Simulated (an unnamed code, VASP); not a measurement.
## K2RbCoF6 in two plane-wave programs

Wanted: the spread between two codes on one cell, functional and k mesh. The cell is taken from a series of runs on this material, whose earlier steps may have relaxed, scaled, displaced or heated it; both programs get it as it stands.

Method: plane waves, with VASP 6.6.1 beside it; PBE, in the unnamed code.

### 1. Starting point

The structure is cubic, space group Fm-3m (No. 225). The conventional cell has a = 8.955 Å, b = 8.955 Å, c = 8.955 Å, α = 90.00°, β = 90.00°, γ = 90.00°. K has 12 F at 3.19 Å nearest. Rb has 6 F at 2.61 Å nearest. Nearest to Co lie 6 F at 1.87 Å. Nearest to F lie 1 Co at 1.87 Å and 1 Rb at 2.61 Å and 4 K at 3.19 Å. Farther neighbours and most contacts between anions are not listed.

### 2. The unnamed code: dielectric response, PBE

The unnamed code runs on its PAW soft_1 files.

The response to a field tests empty states and converges slowly with the mesh.

Contents of input.yaml:

```yaml
crystal:
  lattice:
    - [0.0, 4.4773684629, 4.4773684629]
    - [4.4773684629, 0.0, 4.4773684629]
    - [4.4773684629, 4.4773684629, 0.0]
  atoms:
    - { symbol: K, position: [0.75, 0.75, 0.75] }
    - { symbol: K, position: [0.25, 0.25, 0.25] }
    - { symbol: Rb, position: [0.5, 0.5, 0.5] }
    - { symbol: Co, position: [0.0, 0.0, 0.0] }
    - { symbol: F, position: [0.791258, 0.208742, 0.208742] }
    - { symbol: F, position: [0.208742, 0.208742, 0.791258] }
    - { symbol: F, position: [0.208742, 0.791258, 0.791258] }
    - { symbol: F, position: [0.208742, 0.791258, 0.208742] }
    - { symbol: F, position: [0.791258, 0.208742, 0.791258] }
    - { symbol: F, position: [0.791258, 0.791258, 0.208742] }
kpoints:
  mp_grid: { grid: [4, 4, 4] }
hamiltonian:
  xc: pbe
  pseudopotentials: { kind: paw, paw: { folder: soft_1 } }
scf:
  occupations: { method: fixed }
dielectric: {}
```

Launch:

```bash
> dft run input.yaml --threads 2 --pin off --max-ram 92160MiB --backend cuda --events-out ev --progress --plain --runs-dir out --devices 1 --max-vram 13GiB
```

Numbers of over 12 decimals in the logs are rounded to 6 here.

Log:

```text
GPUs: using 1 of 1 available (devices: 1).
Engine: dft, x86_64-unknown-linux-gnu
Pseudopotentials: kind: paw
Pseudopotential: K, paw, valence charge 9, recommended cutoff 420 eV (normal), soft_1/K.paw
Pseudopotential: Rb, paw, valence charge 9, recommended cutoff 420 eV (normal), soft_1/Rb.paw
Pseudopotential: Co, paw, valence charge 17, recommended cutoff 420 eV (normal), soft_1/Co.paw
Pseudopotential: F, paw, valence charge 7, recommended cutoff 420 eV (normal), soft_1/F.paw
Functional definition: PBE
  parameter kappa = 0.804
  parameter beta = 0.066725
  exchange = pbe_x(kappa = kappa, mu = beta*pi^2/3)
  correlation = pbe_c(beta = beta)
device memory: the entry about to start is reckoned to put 2.7 GiB on a device that reports 62.6 GiB free (of which the cap on the GPU budget leaves the run 13.0 GiB)
GPU FFT provider: cuFFT
GPU libraries: cuBLAS 13.8.2, cuFFT 12.4.0, cuSOLVER 12.3.4
Crystal: 10 atoms, lattice volume = 179.514 Å³
Basis set: ecut = 420 eV, 3479 PW (Γ), exchange–correlation on 90×90×90 points (8 copies of the dense FFT grid, shifted against one another)
Bands: 53, of which v1, the nominal top of the filled ones, is band 43 counted from 1 (42 counted from 0)
Symmetry: 48 space group operations
k-points: 13 of 64 (irreducible under 8 space group operations, time reversal used)
Non-local potential: K, projectors of the file, l = 0: 3, l = 1: 2, l = 2: 2
Non-local potential: Rb, projectors of the file, l = 0: 3, l = 1: 2, l = 2: 2
Non-local potential: Co, projectors of the file, l = 0: 3, l = 1: 2, l = 2: 3, l = 3: 1
Non-local potential: F, projectors of the file, l = 0: 2, l = 1: 2, l = 2: 1
PAW form: soft (Blöchl's): semilocal exchange-correlation on the pseudo side does not see the compensation charge
PAW one-centre angular grid: K, 110 points (default); XC on 64 Gauss nodes
PAW one-centre angular grid: Rb, 110 points (default); XC on 64 Gauss nodes
PAW one-centre angular grid: Co, 590 points (default); XC on 64 Gauss nodes
PAW one-centre angular grid: F, 110 points (default); XC on 64 Gauss nodes
Initial density: superposition of atomic densities (chi_scale 0.1, normalization cell, long waves kept (reshape's long-wave potential 0.03 eV rms))
Initial wavefunctions: pseudopotential atomic-orbital guess
GPU buffer pool allocated for 91125 grid points (all kernels)
GPU transforms: local potential and band sums: pruned to the plane-wave sphere, on 45×45×45
Functional: x = pbe(κ = 0.804, μ = 0.219515), c = pbe(β = 0.066725)
SCF iter   1: F=—  HF=-16349.549157 eV  |F-HF|=—  |Δ(HF+E_count)|=         —  Δρ=3.15e-1  dr2=1.40e2  ethr=3.10e-3  ⟨swp⟩=4.2  Hψ=2277  notcnv=0  defer=98
preconditioner: auto → Resta (q_TF=auto, 2.413 Å⁻¹)  ε∞=4.2  [insulator: Δε(μ)=0.021 eV  Ē_g=13.103 eV  n_scr=50 (ndim 8)  ℏωp=23.5 eV  f_vac=0.031  ε∞_Penn≈4.2]
SCF iter   2: F=—  HF=-16371.119530 eV  |F-HF|=—  |Δ(HF+E_count)|=    2.16e1  Δρ=5.67e-1  dr2=5.70e2  ethr=3.10e-3  ⟨swp⟩=5.5  Hψ=2435  notcnv=0  defer=62  recentre
SCF iter   3: F=—  HF=-16329.257071 eV  |F-HF|=—  |Δ(HF+E_count)|=    4.19e1  Δρ=8.94e-2  dr2=1.31e1  ethr=3.10e-3  ⟨swp⟩=3.0  Hψ=2004  notcnv=0  defer=92
SCF iter   4: F=—  HF=-16327.196109 eV  |F-HF|=—  |Δ(HF+E_count)|=    2.06e0  Δρ=3.28e-2  dr2=1.59e0  ethr=3.10e-3  ⟨swp⟩=2.0  Hψ=1199  notcnv=0  defer=103
SCF iter   5: F=—  HF=-16326.829501 eV  |F-HF|=—  |Δ(HF+E_count)|=   3.67e-1  Δρ=1.53e-2  dr2=3.22e-1  ethr=1.85e-3  ⟨swp⟩=2.0  Hψ=1326  notcnv=0  defer=104
SCF iter   6: F=—  HF=-16326.825310 eV  |F-HF|=—  |Δ(HF+E_count)|=   4.19e-3  Δρ=5.43e-3  dr2=6.10e-2  ethr=3.74e-4  ⟨swp⟩=2.0  Hψ=858  notcnv=0  defer=104
SCF iter   7: F=—  HF=-16326.826390 eV  |F-HF|=—  |Δ(HF+E_count)|=   1.08e-3  Δρ=3.22e-3  dr2=1.98e-2  ethr=7.09e-5  ⟨swp⟩=2.0  Hψ=659  notcnv=0  defer=104
SCF iter   8: F=—  HF=-16326.823596 eV  |F-HF|=—  |Δ(HF+E_count)|=   2.79e-3  Δρ=1.04e-3  dr2=3.27e-3  ethr=2.30e-5  ⟨swp⟩=2.0  Hψ=698  notcnv=0  defer=104
SCF iter   9: F=—  HF=-16326.822759 eV  |F-HF|=—  |Δ(HF+E_count)|=   8.37e-4  Δρ=3.23e-4  dr2=4.24e-4  ethr=3.80e-6  ⟨swp⟩=2.0  Hψ=932  notcnv=0  defer=104
SCF iter  10: F=—  HF=-16326.822414 eV  |F-HF|=—  |Δ(HF+E_count)|=   3.45e-4  Δρ=1.09e-4  dr2=2.49e-5  ethr=4.92e-7  ⟨swp⟩=2.0  Hψ=870  notcnv=0  defer=104
[...]
SCF iter  13: F=—  HF=-16326.822947 eV  |F-HF|=—  |Δ(HF+E_count)|=   1.28e-7  Δρ=8.59e-6  dr2=1.13e-7  ethr=1.57e-9  ⟨swp⟩=2.0  Hψ=672  notcnv=0  defer=62
SCF iter  14: F=—  HF=-16326.822947 eV  |F-HF|=—  |Δ(HF+E_count)|=   5.82e-9  Δρ=1.81e-6  dr2=5.26e-9  ethr=1.32e-10  ⟨swp⟩=2.0  Hψ=744  notcnv=0  defer=62
SCF iter  15: F=—  HF=-16326.822947 eV  |F-HF|=—  |Δ(HF+E_count)|=   1.09e-9  Δρ=3.33e-7  dr2=2.27e-10  ethr=6.11e-12  ⟨swp⟩=2.0  Hψ=1023  notcnv=0  defer=62
SCF iter  16: F=-16326.822947 eV  HF=-16326.822947 eV  |F-HF|=1.64e-11  |Δ(HF+E_count)|=  1.16e-10  Δρ=1.69e-7  dr2=3.84e-11  ethr=1.00e-12  ⟨swp⟩=11.2  Hψ=2713  notcnv=0
SCF 1 converged in 16 iterations: F = -16326.822947 eV  dr2 = 3.84e-11
  greatest PAW one-centre occupation: 1.000 electrons in one spin orbital (limit 2), on the Co atom at site 3 (counted from 0), in its partial waves of l = 0
the response reads at least the filled bands of the reference SCF and the lowest empty band at each k-point, and that SCF's band table does not vouch for those bands. The notice of the band table in this run's record says why
device memory: the entry about to start is reckoned to put 1.1 GiB on a device that reports 62.1 GiB free (of which the cap on the GPU budget leaves the run 13.0 GiB)
NSCF: frozen V_eff on 1 k-points
device memory: the entry about to start is reckoned to put 0.1 GiB (of the 0.1 GiB reckoned in all, the device holds 0.1 GiB already) on a device that reports 60.8 GiB free (of which the cap on the GPU budget leaves the run 13.0 GiB)
device memory: the entry about to start is reckoned to put 1.6 GiB (of the 1.7 GiB reckoned in all, the device holds 0.1 GiB already) on a device that reports 60.7 GiB free (of which the cap on the GPU budget leaves the run 12.9 GiB)
DFPT response loops at Γ: preconditioner auto → none (the input reference at scf.mixing.eps_inf says where Resta's filter doesn't serve); β = 0.50; Broyden in place of MSR1
── the response to a field inside a basis, on 4×4×4 k-points: an SCF that follows is theirs, and a resumed run solves both again ──
device memory: the entry about to start is reckoned to put 0.4 GiB on a device that reports 70.6 GiB free (of which the cap on the GPU budget leaves the run 12.9 GiB)
GPU FFT provider: cuFFT
GPU libraries: cuBLAS 13.8.2, cuFFT 12.4.0, cuSOLVER 12.3.4
Bands: 44, of which v1, the nominal top of the filled ones, is band 43 counted from 1 (42 counted from 0)
k-points: 10 of 64 (irreducible under 12 space group operations)
Initial density: handed on by an earlier stage of this run
Initial wavefunctions: pseudopotential atomic-orbital guess (no wavefunctions were taken with the density)
GPU buffer pool allocated for 91125 grid points (all kernels)
GPU transforms: band sums: pruned to the plane-wave sphere, on 45×45×45
Eigensolver: Dense (10 Hₖ)
SCF iter   1: F=—  HF=-16326.521115 eV  |F-HF|=—  |Δ(HF+E_count)|=         —  Δρ=5.33e-4  dr2=1.37e-4  ethr=1.00e-1
preconditioner: auto → Resta (q_TF=auto, 2.413 Å⁻¹)  ε∞=6.0  [insulator: Δε(μ)=1.600 eV  Ē_g=10.625 eV  n_scr=50 (ndim 8)  ℏωp=23.8 eV  f_vac=0.184  ε∞_Penn≈6.0]
SCF iter   2: F=—  HF=-16326.521183 eV  |F-HF|=—  |Δ(HF+E_count)|=   6.78e-5  Δρ=2.94e-4  dr2=6.18e-5  ethr=1.60e-7
SCF iter   3: F=—  HF=-16326.521234 eV  |F-HF|=—  |Δ(HF+E_count)|=   5.12e-5  Δρ=3.55e-4  dr2=1.56e-4  ethr=7.19e-8  recentre
SCF iter   4: F=—  HF=-16326.521210 eV  |F-HF|=—  |Δ(HF+E_count)|=   2.39e-5  Δρ=4.02e-5  dr2=2.12e-6  ethr=7.19e-8
SCF iter   5: F=—  HF=-16326.521210 eV  |F-HF|=—  |Δ(HF+E_count)|=   5.43e-7  Δρ=2.48e-5  dr2=1.06e-6  ethr=2.47e-9
SCF iter   6: F=-16326.521211 eV  HF=-16326.521211 eV  |F-HF|=1.99e-8  |Δ(HF+E_count)|=   2.13e-7  Δρ=4.53e-6  dr2=5.80e-8  ethr=1.23e-9
SCF 1 converged in 6 iterations: F = -16326.521211 eV  dr2 = 5.80e-8
device memory: the entry about to start is reckoned to put 0.1 GiB on a device that reports 67.5 GiB free (of which the cap on the GPU budget leaves the run 12.9 GiB)
device memory: the entry about to start is reckoned to put 2.1 GiB on a device that reports 66.1 GiB free (of which the cap on the GPU budget leaves the run 12.7 GiB)
DFPT response loops at Γ: mixed as the last ones told, above
SCF converged after 16 iterations
Free energy (F): -16326.822947 eV
Harris-Foulkes:  -16326.822947 eV  (|F-HF|=1.64e-11)
Internal energy: -16326.822947 eV  (E = F + TS)
E sigma→0 (E₀):  -16326.822947 eV
Fermi energy:    3.876964 eV
--- Per-component energies (eV) ---
  E_band       = -986.742060
  E_kinetic    = 2163.976584
  E_local      = -11190.974119  (includes V_loc(G=0)·N_el)
  E_nonlocal   = 1167.942742
  E_hartree    = 4562.584982
  E_xc         = -950.079909
  E_vxc        = -1172.156784  (∫ρ·V_xc dr)
  E_paw        = -6982.543627  (= ΣΔE_a)
  E_vpaw       = -1080.703923  (= ΣTr[D̂ρ^β])
  E_aug_tail   = 0.004105  (compensation charges beyond the density's cutoff)
  E_ewald      = -5097.733704
  E_smearing   = -0.000000  (= −TS)
  E_closure    = -0.000000  (closes the sum)
  Σ components = -16326.822947   (vs F -16326.822947, Δ=0.00e0)
--- Band table (eV; the first three rows and the last of 13) ---
  k-point 0: bands = [... 39 lower, 1.3329, 3.7905, 3.7905, 3.7905, 5.5013, 5.5013, 7.4956, 10.4742, ... 6 higher]
  k-point 1: bands = [... 39 lower, 1.3020, 3.8072, 3.8174, 3.8174, 5.5788, 5.5788, 8.0725, 10.7051, ... 6 higher]
  k-point 2: bands = [... 39 lower, 1.2675, 3.8237, 3.8432, 3.8432, 5.6543, 5.6543, 9.2913, 9.5112, ... 6 higher]
  k-point 12: bands = [... 39 lower, 1.2487, 3.8259, 3.8259, 3.8769, 5.4595, 5.6064, 9.8818, 9.8818, ... 6 higher]
--- Dielectric response (ions clamped): 3 representative field directions + reference, inside a basis on a mesh of 64 k-points (Σ response iterations 15) ---
  ε∞ (high-frequency dielectric tensor):
        2.246282     0.000000     0.000000
        0.000000     2.246282    -0.000000
        0.000000    -0.000000     2.246282
  Born effective charges Z* (e; rows j = field, columns β = displacement):
    site 0:
         1.19743    0.00000   -0.00000
         0.00000    1.19743   -0.00000
        -0.00000    0.00000    1.19743
    site 1:
         1.19743    0.00000   -0.00000
         0.00000    1.19743    0.00000
        -0.00000   -0.00000    1.19743
    site 2:
         1.33045    0.00000    0.00000
         0.00000    1.33045    0.00000
        -0.00000    0.00000    1.33045
    site 3:
         2.22630    0.00000    0.00000
         0.00000    2.22630    0.00000
        -0.00000    0.00000    2.22630
    site 4:
        -1.74010    0.00000   -0.00000
         0.00000   -0.61786   -0.00000
         0.00000    0.00000   -0.61786
    site 5:
        -0.61786   -0.00000   -0.00000
        -0.00000   -0.61786   -0.00000
        -0.00000   -0.00000   -1.74010
    site 6:
        -1.74010    0.00000    0.00000
         0.00000   -0.61786    0.00000
         0.00000    0.00000   -0.61786
    site 7:
        -0.61786   -0.00000   -0.00000
        -0.00000   -1.74010    0.00000
         0.00000   -0.00000   -0.61786
    site 8:
        -0.61786   -0.00000    0.00000
        -0.00000   -1.74010   -0.00000
        -0.00000   -0.00000   -0.61786
    site 9:
        -0.61786   -0.00000    0.00000
        -0.00000   -0.61786    0.00000
         0.00000   -0.00000   -1.74010
  Z* charge neutrality: 5.054e-3 e pre-enforcement
  solved inside a basis spanned on kpoints, on 4×4×4 k-points, its susceptibility summed on 8×8×8: ε∞ is read to err by 5.8e-3, Z* by 1.9e-2 e (field_mesh: kpoints solves on kpoints); Z* is corrected for what the basis lacks
```

It took 27 s on 1 × NVIDIA H100 80GB HBM3 (shared by up to 6 runs) with 2 threads of AMD EPYC 7R13 (Zen 3), shared host; peak memory 1.6 GiB.

(Continued in part 2 of 2.)

[Lines on the potential files, build, host, timing and source positions are cut from VASP's logs without a mark.]

[Logs are printed without paths, hosts, clocks, repeated set-up lines and the standing remarks that a program may print on its own settings, such as how far it seeks lower states.]

[Hosts, paths, dates, database ids (printed as entryN), source tags and the programs' standing remarks are cut or masked in the printed files.]

[VASP runs that did not converge can be left out without a line of their own.]
